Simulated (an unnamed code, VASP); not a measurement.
# Cross-check of HfS2 between VASP and the unnamed code, part 2 of 2

Aim: how closely do two programs agree when they are given the same cell, functional and k mesh? Of the first pair: The cell is taken from a series of runs on this material, whose earlier steps may have relaxed, scaled, displaced or heated it; both programs get it as it stands.

VASP 6.6.1 and the unnamed code.

So far: The starting structure; the unnamed code: relaxation of cell and atoms, LDA; VASP: relaxation of cell and atoms, LDA; Differences; the unnamed code: relaxation, LDA.

## Step 6: VASP: single point, LDA, start cell, pair 2

Level of this step: LDA; plane waves and PAW (Hf_pv, S) (VASP).

The same cell, functional (in two slightly different forms) and mesh now go to VASP, with its own data sets.

File INCAR:

```
SYSTEM = HfS2
PREC = Accurate
ENCUT = 400
EDIFF = 1E-06
NELM = 120
ISMEAR = 0
SIGMA = 0.01
LREAL = .FALSE.
ALGO = Normal
GGA = CA
NBANDS = 17
LASPH = .TRUE.
LORBIT = 11
LWAVE = .FALSE.
LCHARG = .FALSE.
ISIF = 2
GGA_COMPAT = .FALSE.
EFERMI = MIDGAP
KPAR = 2
```

File POSCAR:

```
HfS2
1.0
    3.5425490000      0.0000000000      0.0000000000
   -1.7712740000      3.0679370000      0.0000000000
    0.0000000000      0.0000000000      5.6371670000
Hf S
1 2
Direct
    0.0000000000      0.0000000000      0.0000000000
    0.6666665328      0.3333334420      0.7451826423
    0.3333331849      0.6666665580      0.2548171803
```

File KPOINTS:

```
Automatic mesh
0
Gamma
6 6 4
0 0 0
```

Potentials, in the order of the species: Hf_pv and S (LDA family, release 64).

Started as:

```console
$ mpirun -np 2 vasp_std
```

Numbers of over 12 decimals in the logs are rounded to 6 here.

Log:

```text
[... set-up lines as in an earlier step ...]
 entering main loop
       N       E                     dE             d eps       ncg     rms          rms(c)
DAV:   1     0.703842761692E+02    0.70384E+02   -0.97132E+03   832   0.946E+02
DAV:   2    -0.229225133530E+02   -0.93307E+02   -0.90273E+02  1104   0.216E+02
DAV:   3    -0.264713237999E+02   -0.35488E+01   -0.35409E+01  1089   0.382E+01
DAV:   4    -0.265105769358E+02   -0.39253E-01   -0.39228E-01  1124   0.460E+00
[...]
DAV:  12    -0.248577517937E+02    0.44900E-04   -0.15315E-04   945   0.712E-02    0.319E-02
DAV:  13    -0.248577525988E+02   -0.80506E-06   -0.10969E-05  1092   0.205E-02    0.422E-03
DAV:  14    -0.248577526018E+02   -0.29727E-08   -0.15331E-07   479   0.286E-03
   1 F= -.24857753E+02 E0= -.24857753E+02  d E =0.000000E+00
```

Parts of OUTCAR (step 6):

```text
  Total        0.6008145      0.6008143      0.5059257      0.0000001      0.0000000      0.0000000
  in kB       15.7118668     15.7118624     13.2304342      0.0000026      0.0000000      0.0000000
  external PRESSURE =      14.8847211 kB  Pullay stress =       0.0000000 kB

 POSITION                                       TOTAL-FORCE (eV/Angst)
 -----------------------------------------------------------------------------------
      0.00000      0.00000      0.00000         0.000000     -0.000000      0.000000
      1.77127      1.02265      4.20072         0.000000     -0.000000     -0.146814
     -0.00000      2.04529      1.43645        -0.000000      0.000000      0.146814
 -----------------------------------------------------------------------------------
    total drift:                                0.000518     -0.000000      0.000515

  FREE ENERGIE OF THE ION-ELECTRON SYSTEM (eV)
  ---------------------------------------------------
  free  energy   TOTEN  =       -24.8577526018 eV

  energy  without entropy=      -24.8577526018  energy(sigma->0) =      -24.85775260

[... 1 part as in an earlier step ...]

[... 2 further parts left out ...]
[key lines of the parts left out:]
E-fermi :   4.5050
```

The run ends at a pressure of 1.49 GPa, with forces up to 0.15 eV/Å.

## Step 7: Side by side

What differs besides the data sets and the points named for the pairs above, as far as they apply: fixed occupations in the unnamed code, narrow Gaussian smearing in VASP; the data sets hold 38 valence electrons in the unnamed code (on its default PAW (the set named soft_2) files) and 22 in VASP; the cutoff is 260 eV in the unnamed code and 400 eV in VASP. Total energies have different zeros and are not compared.

Forces (eV/Å; atoms numbered as in POSCAR):

| atom | unnamed code x, y, z | VASP x, y, z |
| --- | --- | --- |
| Hf1 | 0.000, 0.000, 0.000 | 0.000, 0.000, 0.000 |
| S2 | 0.000, 0.000, -0.194 | 0.000, 0.000, -0.147 |
| S3 | 0.000, 0.000, 0.194 | 0.000, 0.000, 0.147 |

The forces differ by 22 meV/Å r.m.s., which is 32.0 % of the r.m.s. force of 0.069 eV/Å (both taken over all components).

## Step 8: unnamed code: relaxation, LDA

The two programs are compared at the cell with which this relaxation starts, whose forces are those of its first step. The cell compared in this pair holds 63.13 Å³, against 61.27 Å³ for the pair before.

The structure compared here is the start of the unnamed-code relaxation; VASP solves that cell, so the two are compared at the walk's first step.

File input.yaml:

```yaml
crystal:
  lattice:
    - [3.5781546306, 0.0, 0.0]
    - [-1.7890773153, 3.0987728088, 0.0]
    - [0.0, 0.0, 5.6938253839]
  atoms:
    - { symbol: Hf, position: [0.0, 0.0, 0.0] }
    - { symbol: S, position: [0.6666666667, 0.3333333333, 0.7451827174] }
    - { symbol: S, position: [0.3333333333, 0.6666666667, 0.2548172826] }
kpoints:
  mp_grid: { grid: [6, 6, 4] }
hamiltonian:
  xc: lda
scf:
  occupations: { method: fixed }
output:
  forces: true
  stress: true
  eigenvalues: true
basis:
  ecutwfc: 260.0
relax:
  adjacent_minimum: "off"
  f_tol: 0.001
  max_steps: 60
  cell: { stress_tol: 0.01, fix: [volume] }
```

Started as:

```console
$ dft run input.yaml --threads 8 --pin off --max-ram 14336MiB --backend cpu --events-out ev --progress --plain --runs-dir out
```

Log:

```text
[...]
Crystal: 3 atoms, lattice volume = 63.132 Å³
Basis set: ecut = 260 eV, 603 PW (Γ)
Bands: 23, of which v1, the nominal top of the filled ones, is band 19 counted from 1 (18 counted from 0)
Symmetry: 12 space group operations
[...]
k-points: 24 of 144
[...]
k-point 23: bands = [... 15 lower, 5.8360, 7.2639, 7.7997, 7.7997, 12.4086, 12.8760, 12.8760, 16.1030]
--- Relaxed structure (10 steps of the walk, 10 accepted, 6 SCFs on fresh bases) ---
[...]
cell:  # Å, volume = 63.1325 Å³
    - [3.567051, 0, 0]
    - [-1.783526, 3.089157, 0]
    - [0, 0, 5.729328]
  atoms:
    - { symbol: Hf, position: [0, 0, 0] }
    - { symbol: S, position: [0.666667, 0.333333, 0.748270] }
    - { symbol: S, position: [0.333333, 0.666667, 0.251730] }
[key lines of the parts left out:]
SCF converged after 6 iterations
Free energy (F): -17219.869517 eV
Fermi energy:    9.848254 eV
P = ⅓ Tr σ = -0.3833 GPa (-3.833 kbar)
```

Elapsed: 3.6 s, on 8 threads of Arm Neoverse V2, shared host; peak memory 0.34 GiB.

## Step 9: VASP: single point, LDA, start cell, pair 3

The same cell, functional (in two slightly different forms) and mesh now go to VASP, with its own data sets.

INCAR is that of step 6.

File POSCAR:

```
HfS2
1.0
    3.5781550000      0.0000000000      0.0000000000
   -1.7890770000      3.0987730000      0.0000000000
    0.0000000000      0.0000000000      5.6938250000
Hf S
1 2
Direct
    0.0000000000      0.0000000000      0.0000000000
    0.6666664266      0.3333332258      0.7451827199
    0.3333332940      0.6666667742      0.2548172801
```

KPOINTS is that of step 6.

Started as:

```console
$ mpirun -np 2 vasp_std
```

Log:

```text
[... set-up lines as in an earlier step ...]
 entering main loop
       N       E                     dE             d eps       ncg     rms          rms(c)
DAV:   1     0.762523054805E+02    0.76252E+02   -0.96354E+03   816   0.940E+02
DAV:   2    -0.222984882609E+02   -0.98551E+02   -0.96153E+02  1087   0.220E+02
DAV:   3    -0.265361667637E+02   -0.42377E+01   -0.42221E+01  1074   0.409E+01
DAV:   4    -0.265847779448E+02   -0.48611E-01   -0.48586E-01  1141   0.503E+00
[...]
DAV:  11    -0.248557749585E+02   -0.27187E-04   -0.16215E-04  1132   0.826E-02    0.340E-01
DAV:  12    -0.248557434731E+02    0.31485E-04   -0.10771E-04   957   0.585E-02    0.206E-02
DAV:  13    -0.248557441762E+02   -0.70315E-06   -0.76509E-06  1058   0.170E-02
   1 F= -.24855744E+02 E0= -.24855744E+02  d E =0.000000E+00
```

Parts of OUTCAR (step 9):

```text
  Total       -0.7536305     -0.7536304     -0.7056967     -0.0000001      0.0000000      0.0000000
  in kB      -19.1256413    -19.1256397    -17.9091763     -0.0000031      0.0000000      0.0000000
  external PRESSURE =     -18.7201524 kB  Pullay stress =       0.0000000 kB

 POSITION                                       TOTAL-FORCE (eV/Angst)
 -----------------------------------------------------------------------------------
      0.00000      0.00000      0.00000         0.000000      0.000000      0.000000
      1.78908      1.03292      4.24294        -0.000000     -0.000000      0.230571
      0.00000      2.06585      1.45088         0.000000      0.000000     -0.230571
 -----------------------------------------------------------------------------------
    total drift:                                0.000521     -0.000000     -0.000000

  FREE ENERGIE OF THE ION-ELECTRON SYSTEM (eV)
  ---------------------------------------------------
  free  energy   TOTEN  =       -24.8557441762 eV

  energy  without entropy=      -24.8557441762  energy(sigma->0) =      -24.85574418

[... 1 part as in an earlier step ...]

[... 2 further parts left out ...]
[key lines of the parts left out:]
E-fermi :   4.2354
```

The run ends at a pressure of -1.87 GPa, with forces up to 0.23 eV/Å.

## Step 10: Comparison

What differs besides the data sets and the points named for the pairs above, as far as they apply: the data sets hold 38 valence electrons in the unnamed code (on its default PAW (the set named soft_2) files) and 22 in VASP. Total energies have different zeros and are not compared.

Forces (eV/Å; atoms numbered as in POSCAR):

| atom | unnamed code x, y, z | VASP x, y, z |
| --- | --- | --- |
| Hf1 | 0.000, 0.000, 0.000 | 0.000, 0.000, 0.000 |
| S2 | 0.000, 0.000, 0.185 | 0.000, 0.000, 0.231 |
| S3 | 0.000, 0.000, -0.185 | 0.000, 0.000, -0.231 |

The forces differ by 22 meV/Å r.m.s., which is 19.8 % of the r.m.s. force of 0.109 eV/Å (both taken over all components).

## Step 11: Results

```json
{"difference in volume (relaxation of cell and atoms, LDA)": "0.069 %", "r.m.s. force difference (single point, LDA, start cell, pair 2)": "22 meV/Å", "r.m.s. force difference (single point, LDA, start cell, pair 3)": "22 meV/Å"}
```

**Reading.** The r.m.s. force difference is 22 meV/Å (single point, LDA, start cell, pair 2), beyond the 12 meV/Å picked in this series as the mark of a large difference. The data sets hold unlike numbers of valence electrons (38 in the unnamed code and 22 in VASP), so part of the differences may come from the potentials. What causes the difference of the single point, LDA, start cell, pair 2 pair stays open here; the unnamed code's own log doubts the convergence of this run. What causes the difference of the single point, LDA, start cell, pair 3 pair stays open here; the unnamed code's own log doubts the convergence of this run. 2 further pairs of this series are not shown here. How closely two codes agree says nothing of how well the functional describes the real material.

[Lines on the potential files, build, host, timing and source positions are cut from VASP's logs without a mark.]

[Logs are printed without paths, hosts, clocks, repeated set-up lines and the standing remarks that a program may print on its own settings, such as how far it seeks lower states.]

[Hosts, paths, dates, database ids (printed as entryN), source tags and the programs' standing remarks are cut or masked in the printed files.]

[VASP runs that did not converge can be left out without a line of their own.]
